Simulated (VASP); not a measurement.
# InBi (P4/nmm) in VASP: further runs

InBi is run at these levels: r2SCAN; tasks: single point.

Everything below comes from runs of VASP 6.6.1. Logs are shortened: lines on timing, memory, paths and dates and some standing lists are left out, and cuts for length are marked.

## Step 1: The cell of the first run

It takes space group P4/nmm (No. 129, tetragonal). The conventional cell has a = 4.876 Å, b = 4.876 Å, c = 5.302 Å, α = 90.00°, β = 90.00°, γ = 90.00°. Within 4.2 Å of In (site symmetry -4m2) lie 8 Bi at 3.09 to 4.19 Å and 4 In at 3.45 Å. Within 4.2 Å of Bi (site symmetry 4mm) lie 8 In at 3.09 to 4.19 Å and 4 Bi at 3.77 Å.

## Step 2: Single point, r2SCAN

The input, POSCAR:

```
InBi
1.0
    4.8764055365      0.0000000000      0.0000000000
    0.0000000000      4.8764055365      0.0000000000
    0.0000000000      0.0000000000      5.3022603447
In Bi
2 2
Direct
    0.0000000000      0.0000000000      0.0000000000
    0.5000000000      0.5000000000      0.0000000000
    0.0000000000      0.5000000000      0.3569370997
    0.5000000000      0.0000000000      0.6430629003
```

The input, INCAR.step1:

```
SYSTEM = InBi
PREC     = Accurate       ! precision mode
ENCUT    = 520            ! plane-wave cutoff, eV
ISMEAR   = -1             ! smearing method
SIGMA    = 0.1            ! smearing width, eV
LREAL    = .False.        ! projectors in reciprocal space
LASPH    = .True.         ! aspherical terms in the spheres
NELM     = 100            ! most SCF steps
NBANDS   = 36             ! bands
GGA      = PE             ! functional
ALGO     = Normal         ! electronic algorithm
EDIFF    = 1E-4           ! SCF threshold, eV
LWAVE    = .True.         ! write WAVECAR
LCHARG   = .False.        ! write CHGCAR
```

The input, INCAR.step2:

```
SYSTEM = InBi
PREC     = Accurate       ! precision mode
ENCUT    = 520            ! plane-wave cutoff, eV
EDIFF    = 1E-6           ! SCF threshold, eV
ISMEAR   = -1             ! smearing method
SIGMA    = 0.1            ! smearing width, eV
LREAL    = .False.        ! projectors in reciprocal space
LASPH    = .True.         ! aspherical terms in the spheres
NELM     = 100            ! most SCF steps
ALGO     = Normal         ! electronic algorithm
ISIF     = 2              ! what is computed and relaxed
LWAVE    = .False.        ! write WAVECAR
LCHARG   = .False.        ! write CHGCAR
METAGGA  = R2SCAN         ! meta-GGA
LMIXTAU  = .True.       
NBANDS   = 36             ! bands
ISTART   = 1
```

The input, KPOINTS:

```
Automatic mesh
0
Gamma
  7 7 7
  0 0 0
```

Potentials or basis: VASP PAW PBE potentials, release 64 (In_d, Bi_d).

Launch:

```console
$ cat potpaw_PBE.64/In_d/POTCAR potpaw_PBE.64/Bi_d/POTCAR > POTCAR
$ cp INCAR.step1 INCAR
$ mpirun -np 1 vasp_std > vasp.out
$ cp INCAR.step2 INCAR
$ mpirun -np 1 vasp_std > vasp.out
```

OUTCAR:

```text
SYSTEM = InBi
   PREC = Accurate
   ENCUT = 520
   EDIFF = 1E-6
   ISMEAR = -1
   LREAL = .False.
   LASPH = .True.
   NELM = 100
   ISIF = 2
   METAGGA = R2SCAN
   ISTART = 1

 ion  position               nearest neighbor table
   1  0.000  0.000  0.000-   3 3.09   4 3.09   3 3.09   4 3.09   2 3.45   2 3.45   2 3.45   2 3.45

   2  0.500  0.500  0.000-   3 3.09   4 3.09   4 3.09   3 3.09   1 3.45   1 3.45   1 3.45   1 3.45

   3  0.000  0.500  0.357-   1 3.09   2 3.09   1 3.09   2 3.09   4 3.77   4 3.77   4 3.77   4 3.77

   4  0.500  0.000  0.643-   1 3.09   2 3.09   2 3.09   1 3.09   3 3.77   3 3.77   3 3.77   3 3.77

  LATTYP: Found a simple tetragonal cell.
 ALAT       =     4.8764055365
 C/A-ratio  =     1.0873296540

  Lattice vectors:

 A1 = (   4.8764055365,   0.0000000000,   0.0000000000)
 A2 = (   0.0000000000,   4.8764055365,   0.0000000000)
 A3 = (   0.0000000000,   0.0000000000,   5.3022603447)

Analysis of symmetry for initial positions (statically):
=====================================================================
 Subroutine PRICEL returns:
 Original cell was already a primitive cell.

 Routine SETGRP: Setting up the symmetry group for a
 simple tetragonal supercell.

 Subroutine GETGRP returns: Found 16 space group operations
 (whereof  8 operations were pure point group operations)
 out of a pool of 16 trial point group operations.

The static configuration has the point symmetry D_2d.
 The point group associated with its full space group is D_4h.

Analysis of symmetry for dynamics (positions and initial velocities):
=====================================================================
 Subroutine PRICEL returns:
 Original cell was already a primitive cell.

 Routine SETGRP: Setting up the symmetry group for a
 simple tetragonal supercell.

 Subroutine GETGRP returns: Found 16 space group operations
 (whereof  8 operations were pure point group operations)
 out of a pool of 16 trial point group operations.

The dynamic configuration has the point symmetry D_2d.
 The point group associated with its full space group is D_4h.

 Subroutine INISYM returns: Found 16 space group operations
 (whereof  8 operations are pure point group operations),
 and found     1 'primitive' translations

----------------------------------------------------------------------------------------

                                     Primitive cell

  volume of cell :     126.0842

  direct lattice vectors                    reciprocal lattice vectors
     4.876405537  0.000000000  0.000000000     0.205069081  0.000000000  0.000000000
     0.000000000  4.876405537  0.000000000     0.000000000  0.205069081  0.000000000
     0.000000000  0.000000000  5.302260345     0.000000000  0.000000000  0.188598812

  length of vectors
     4.876405537  4.876405537  5.302260345     0.205069081  0.205069081  0.188598812

  position of ions in fractional coordinates (direct lattice)
     0.000000000  0.000000000  0.000000000
     0.500000000  0.500000000  0.000000000
     0.000000000  0.500000000  0.356937100
     0.500000000  0.000000000  0.643062900

  ion indices of the primitive-cell ions
   primitive index   ion index
                 1           1
                 2           2
                 3           3
                 4           4

----------------------------------------------------------------------------------------

 KPOINTS: Automatic mesh

Automatic generation of k-mesh.
 Grid dimensions read from file:
 generate k-points for:    7    7    7

 Generating k-lattice:

  Cartesian coordinates                     Fractional coordinates (reciprocal lattice)
     0.029295583  0.000000000  0.000000000     0.142857143  0.000000000  0.000000000
     0.000000000  0.029295583  0.000000000     0.000000000  0.142857143  0.000000000
     0.000000000  0.000000000  0.026942687     0.000000000  0.000000000  0.142857143

  Length of vectors
     0.029295583  0.029295583  0.026942687

  Shift w.r.t. Gamma in fractional coordinates (k-lattice)
     0.000000000  0.000000000  0.000000000

 Subroutine IBZKPT returns following result:
 ===========================================

 Found     40 irreducible k-points:

 Following reciprocal coordinates:
            Coordinates               Weight
  0.000000  0.000000  0.000000      1.000000
  0.142857  0.000000  0.000000      4.000000
  0.285714  0.000000  0.000000      4.000000
  0.428571  0.000000  0.000000      4.000000
  0.142857  0.142857  0.000000      4.000000
  0.285714  0.142857  0.000000      8.000000
[... 16 lines left out ...]
  0.285714  0.000000  0.285714      8.000000
  0.428571  0.000000  0.285714      8.000000
 [... further k-points ...]
   k-points           NKPTS =     40   k-points in BZ     NKDIM =     40   number of bands    NBANDS=     36
   number of dos      NEDOS =    301   number of ions     NIONS =      4
   total plane-waves  NPLWV =  51840
   dimension x,y,z NGX =    36 NGY =   36 NGZ =   40
   dimension x,y,z NGXF=    72 NGYF=   72 NGZF=   80
   ions per type =               2   2
   NGX,Y,Z   is equivalent  to a cutoff of  12.27, 12.27, 12.54 a.u.
   NGXF,Y,Z  is equivalent  to a cutoff of  24.55, 24.55, 25.08 a.u.
 SYSTEM =  InBi
   PREC   = accura    normal or accurate (medium, high low for compatibility)
   ISTART =      1    job   : 0-new  1-cont  2-samecut
   ICHARG =      0    charge: 1-file 2-atom 10-const
   ISPIN  =      1    spin polarized calculation?
   LNONCOLLINEAR =      F non collinear calculations
   LSORBIT =      F    spin-orbit coupling
   LASPH  =      T    aspherical Exc in radial PAW
   ENCUT  =  520.0 eV  38.22 Ry    6.18 a.u.   9.07  9.07  9.86*2*pi/ulx,y,z
   NELM   =    100;   NELMIN=  2; NELMDL=  0     # of ELM steps
   EDIFF  = 0.1E-05   stopping-criterion for ELM
   LREAL  =      F    real-space projection
   EDIFFG = 0.1E-04   stopping-criterion for IOM
   NSW    =      0    number of steps for IOM
   IBRION =     -1    ionic relax: 0-MD 1-quasi-New 2-CG
   NFREE  =      0    steps in history (QN), initial steepest desc. (CG)
   ISIF   =      2    stress and relaxation
   ISYM   =      2    0-nonsym 1-usesym 2-fastsym
   POTIM  = 0.5000    time-step for ionic-motion
   TEBEG  =    0.0;   TEEND  =   0.0 temperature during run
   PSTRESS=    0.0 pullay stress
   NELECT =      56.0000    total number of electrons
   NUPDOWN=      -1.0000    fix difference up-down
   EMIN   =  10.00;   EMAX   =-10.00  energy-range for DOS
   EFERMI =   0.00;   METHOD = LEGACY
   ISMEAR =    -1;   SIGMA  =   0.10  broadening in eV -4-tet -1-fermi 0-gaus
   EFERMI_NEDOS =   21; number of points for ismear=-14 and -15
   IALGO  =     38    algorithm
   IMIX   =      4    mixing-type and parameters
     AMIX     =   0.40;   BMIX     =  1.00
     AMIX_MAG =   1.60;   BMIX_MAG =  1.00
  volume/ion in A,a.u.               =      31.52       212.71
  Fermi-wavevector in a.u.,A,eV,Ry     =   1.249062  2.360385 21.227205  1.560156
  Thomas-Fermi vector in A             =   2.383120
   LORBIT       =      0    0 simple, 1 ext, 2 COOP (PROOUT), +10 PAW based schemes
   METAGGA = R2SCAN    functional components
   LHFCALC =     F    Hartree Fock is set to
   AEXX    =    0.0000 exact exchange contribution
   IVDW    =     0    specifies the selected vdW correction
   LEPSILON=     F    determine dielectric tensor
   LRPA    =     F    only Hartree local field effects (RPA)
 non-spin polarized calculation
  energy-cutoff  :      520.00
  volume of cell :      126.08
 maximum number of plane-waves:      3429
   NGX = 19   NGY = 19   NGZ = 19

 number of electron      55.9999986 magnetization

 Free energy of the ion-electron system (eV)
  ---------------------------------------------------
  ext. energy  EPLUGINS =         0.00000000
  ---------------------------------------------------
  free energy    TOTEN  =      -162.28780835 eV

  energy without entropy =     -162.25211766  energy(sigma->0) =     -162.26996301

 E-fermi :   6.2965     XC(G=0): -10.3760

 val. band max:        6.2670707841   @ k =   0.2857   0.1429   0.0000
 cond. band min:       6.3167536584   @ k =   0.2857   0.0000   0.0000
 fundamental gap:      0.0496828743
 Fermi energy:         6.2964599834

 k-point     1 :       0.0000    0.0000    0.0000
  band No.  band energies     occupation
      1     -16.8224      2.00000
      2     -16.8220      2.00000
      3     -16.8058      2.00000
      4     -16.8058      2.00000
      5     -16.7876      2.00000
      6     -16.7876      2.00000
[... 28 lines left out ...]
     35      12.7693      0.00000
     36      12.7700      0.00000

 k-point     2 :       0.1429    0.0000    0.0000
  band No.  band energies     occupation
      1     -16.8229      2.00000
      2     -16.8199      2.00000
      3     -16.8074      2.00000
      4     -16.8064      2.00000
      5     -16.7927      2.00000
      6     -16.7849      2.00000
[... 28 lines left out ...]
     35      12.1459      0.00000
     36      12.4625      0.00000

 k-point     3 :       0.2857    0.0000    0.0000
  band No.  band energies     occupation
      1     -16.8229      2.00000
      2     -16.8156      2.00000
      3     -16.8115      2.00000
      4     -16.8055      2.00000
      5     -16.8004      2.00000
      6     -16.7878      2.00000
[... 28 lines left out ...]
     35      11.6163      0.00000
     36      12.5325      0.00000
[... 742 lines left out ...]
 k-point    23 :       0.2857    0.0000    0.2857
  band No.  band energies     occupation
      1     -16.8230      2.00000
      2     -16.8153      2.00000
      3     -16.8116      2.00000
      4     -16.8046      2.00000
      5     -16.8007      2.00000
      6     -16.7878      2.00000
[... 28 lines left out ...]
     35      10.8777      0.00000
     36      12.4108      0.00000

 k-point    24 :       0.4286    0.0000    0.2857
  band No.  band energies     occupation
      1     -16.8213      2.00000
      2     -16.8170      2.00000
      3     -16.8121      2.00000
      4     -16.8075      2.00000
      5     -16.7991      2.00000
      6     -16.7926      2.00000
[... 28 lines left out ...]
     35      11.7611      0.00000
     36      13.2135      0.00000

 [... further k-points ...]

------------------------ aborting loop because EDIFF is reached ----------------------------------------

  FORCE on cell =-STRESS in cart. coord.  units (eV):
  Direction    XX          YY          ZZ          XY          YZ          ZX
  --------------------------------------------------------------------------------------
  -------------------------------------------------------------------------------------
  Total       -0.0340101     -0.0340101     -0.0126110      0.0000000      0.0000000      0.0000000
  in kB       -0.4321726     -0.4321726     -0.1602504      0.0000000      0.0000000      0.0000000
  external PRESSURE =      -0.3415318 kB  Pullay stress =       0.0000000 kB

 VOLUME and BASIS-vectors are now :
 -----------------------------------------------------------------------------
  energy-cutoff  :      520.00
  volume of cell :      126.08
      direct lattice vectors                 reciprocal lattice vectors
     4.876405537  0.000000000  0.000000000     0.205069081  0.000000000  0.000000000
     0.000000000  4.876405537  0.000000000     0.000000000  0.205069081  0.000000000
     0.000000000  0.000000000  5.302260345     0.000000000  0.000000000  0.188598812

 POSITION                                       TOTAL-FORCE (eV/Angst)
 -----------------------------------------------------------------------------------
      0.00000      0.00000      0.00000         0.000000      0.000000      0.000000
      2.43820      2.43820      0.00000        -0.000000     -0.000000      0.000000
      0.00000      2.43820      1.89257         0.000000      0.000000      0.003570
      2.43820      0.00000      3.40969        -0.000000      0.000000     -0.003570
 -----------------------------------------------------------------------------------
    total drift:                                0.000000      0.000000      0.000000

  FREE ENERGIE OF THE ION-ELECTRON SYSTEM (eV)
  ---------------------------------------------------
  free  energy   TOTEN  =      -162.2878083492 eV

  energy  without entropy=     -162.2521176634  energy(sigma->0) =     -162.26996301
```

It took 6 min on 1 thread of Intel Xeon Platinum 8259CL at 2.50GHz (Skylake/Cascade Lake), shared host; peak memory 0.33 GiB.

Results:

```
Free energy            : -162.2878 eV
Pressure               : 0.0 GPa
Largest force          : 0.004 eV/Å
Band gap on the k mesh : zero (bands 28 and 29 overlap by 1.90 eV)
```

Forces in eV/Å, atoms in the order of the input:
```
In   0.000  0.000  0.000
In   0.000  0.000  0.000
Bi   0.000  0.000  0.004
Bi   0.000  0.000 -0.004
```

Caveat: the PAW data sets were made with another functional, which shifts forces and pressure a little; spin-orbit coupling is left out, which moves the levels of the heavy elements.

## Step 3: Single point, r2SCAN

The input, POSCAR:

```
InBi
1.0
    4.8764055400      0.0000000000      0.0000000000
    0.0000000000      4.8764055400      0.0000000000
    0.0000000000      0.0000000000      5.3022603400
In Bi
2 2
Direct
    0.0000000000      0.0000000000      0.0000000000
    0.5000000000      0.5000000000      0.0000000000
    0.0000000000      0.5000000000      0.3569371000
    0.5000000000      0.0000000000      0.6430629000
```

The input, INCAR.step1:

```
PREC = Accurate
ENCUT = 520
ISMEAR = -1
SIGMA = 0.1
LREAL = F
LASPH = T
NELM = 80
NBANDS = 36
GGA = PE
ALGO = Normal
EDIFF = 1E-4
LWAVE = T
LCHARG = F
```

The input, INCAR.step2:

```
PREC = Accurate
ENCUT = 520
EDIFF = 1E-6
ISMEAR = -1
SIGMA = 0.1
LREAL = F
LASPH = T
NELM = 80
ALGO = Normal
ISIF = 2
LWAVE = F
LCHARG = F
METAGGA = R2SCAN
LMIXTAU = T
NBANDS = 36
ISTART = 1
```

The input, KPOINTS:

```
regular mesh
0
Gamma
  7 7 7
```

Potentials or basis: VASP PAW PBE potentials, release 64 (In_d, Bi_d).

Launch:

```console
$ cat potpaw_PBE.64/In_d/POTCAR potpaw_PBE.64/Bi_d/POTCAR > POTCAR
$ cp INCAR.step1 INCAR
$ mpirun -np 1 vasp_std > vasp.out
$ cp INCAR.step2 INCAR
$ mpirun -np 1 vasp_std > vasp.out
```

Run time: 6 min. Hardware: 1 thread of Intel Xeon Platinum 8259CL at 2.50GHz (Skylake/Cascade Lake), shared host; peak memory 0.33 GiB.

The run converged. Its results:

| Quantity | Value |
| --- | --- |
| Free energy | -162.2878 eV |
| Pressure | 0.0 GPa |
| Largest force | 0.004 eV/Å |
| Band gap on the k mesh | zero (bands 28 and 29 overlap by 1.90 eV) |

Forces in eV/Å, atoms in the order of the input:
```
In   0.000  0.000  0.000
In   0.000  0.000  0.000
Bi   0.000  0.000  0.004
Bi   0.000  0.000 -0.004
```

Levels at points of the mesh, in eV from the Fermi level:
```csv
k point,band 26,band 27,band 28,band 29,band 30,band 31
"(0.00, 0.00, 0.00)",-2.28,-1.52,0.93,1.04,1.04,3.14
```

Caveat: the PAW data sets were made with another functional, which shifts forces and pressure a little; spin-orbit coupling is left out, which moves the levels of the heavy elements.

## Step 4: Single point, r2SCAN

This run uses another cell than the first one, of 32.15 Å³/atom.

The input, POSCAR:

```
InBi
1.0
    4.9087005500      0.0000000000      0.0000000000
    0.0000000000      4.9087005500      0.0000000000
    0.0000000000      0.0000000000      5.3373756700
In Bi
2 2
Direct
    0.0000000000      0.0000000000      0.0000000000
    0.5000000000      0.5000000000      0.0000000000
    0.0000000000      0.5000000000      0.3531424452
    0.5000000000      0.0000000000      0.6468575548
```

INCAR.step1, as its differences from that of step 3:

```diff
@@ -6,3 +6,3 @@
 LASPH = T
-NELM = 80
+NELM = 100
 NBANDS = 36
```

INCAR.step2, as its differences from that of step 3:

```diff
@@ -7,3 +7,3 @@
 LASPH = T
-NELM = 80
+NELM = 100
 ALGO = Normal
```

KPOINTS is that of step 3.

Launch:

```console
$ cat potpaw_PBE.64/In_d/POTCAR potpaw_PBE.64/Bi_d/POTCAR > POTCAR
$ cp INCAR.step1 INCAR
$ mpirun -np 1 vasp_std > vasp.out
$ cp INCAR.step2 INCAR
$ mpirun -np 1 vasp_std > vasp.out
```

Run time: 7.8 min. Hardware: 1 thread of Intel Xeon Platinum 8259CL at 2.50GHz (Skylake/Cascade Lake), shared host; peak memory 0.35 GiB.

Results (log left out):

```
Free energy            : -162.2833 eV
Pressure               : -0.7 GPa
Band gap on the k mesh : zero (bands 28 and 29 overlap by 1.86 eV)
```

Forces on the atoms (eV/Å):
```
In   0.000  0.000  0.000
In   0.000  0.000  0.000
Bi   0.000  0.000  0.002
Bi   0.000  0.000 -0.002
```

Stress tensor (GPa, compression positive):
```
-0.75  0.00  0.00
 0.00 -0.75  0.00
 0.00  0.00 -0.49
```

Levels at points of the mesh, in eV from the Fermi level:
```tsv
k point	band 24	band 25	band 26	band 27	band 28	band 29	band 30	band 31	band 32	band 33
(0.00, 0.00, 0.00)	-2.93	-2.93	-2.30	-1.39	0.91	0.99	0.99	3.05	3.24	3.24
```

Caveat: the PAW data sets were made with another functional, which shifts forces and pressure a little; spin-orbit coupling is left out, which moves the levels of the heavy elements.

The gap in the log of VASP goes by the Fermi energy; the results here count the filled bands.